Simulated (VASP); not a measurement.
A run of VASP 6.6.1:

File INCAR:

```
SYSTEM = KCoF3
ALGO = Normal
EDIFF = 1E-7
ENCUT = 520
ISIF = 2
ISMEAR = -1
ISPIN = 2
LASPH = .True.
LCHARG = .True.
LDAU = .True.
LDAUJ = 0 0 0
LDAUL = 2 -1 -1
LDAUPRINT = 1
LDAUTYPE = 2
LDAUU = 3 0 0
LELF = .True.
LMAXMIX = 4
LMIXTAU = .True.
LORBIT = 11
LREAL = .False.
LVHAR = .True.
LWAVE = .False.
MAGMOM = 2 0 0 0 0
METAGGA = R2SCAN
NELM = 150
PREC = Accurate
SIGMA = 0.05
```

File KPOINTS:

```
k-points
0
Gamma
  5 5 5
  0 0 0
```

POSCAR

```
KCoF3
1.0
    4.0710000000      0.0000000000      0.0000000000
    0.0000000000      4.0710000000      0.0000000000
    0.0000000000      0.0000000000      4.0710000000
Co K F
1 1 3
Direct
    0.5000000000      0.5000000000      0.5000000000
    0.0000000000      0.0000000000      0.0000000000
    0.5000000000      0.5000000000      0.0000000000
    0.5000000000      0.0000000000      0.5000000000
    0.0000000000      0.5000000000      0.5000000000
```

Potentials or basis: VASP PAW PBE potentials, release 64 (Co, K_sv, F).

Command:

```sh
$ cat potpaw_PBE.64/Co/POTCAR potpaw_PBE.64/K_sv/POTCAR potpaw_PBE.64/F/POTCAR > POTCAR
$ mpirun -np 1 vasp_std > vasp.out
```

Hardware: 1 thread of Intel(R) Xeon(R) Platinum 8488C (Sapphire Rapids) (shared host).

Problem. How long does it take, and how much memory?

Solution. It took 110 s on 1 thread of Intel(R) Xeon(R) Platinum 8488C (Sapphire Rapids), on a shared host, peak memory 0.21 GiB. Counts: scf iterations 20, k points 10.
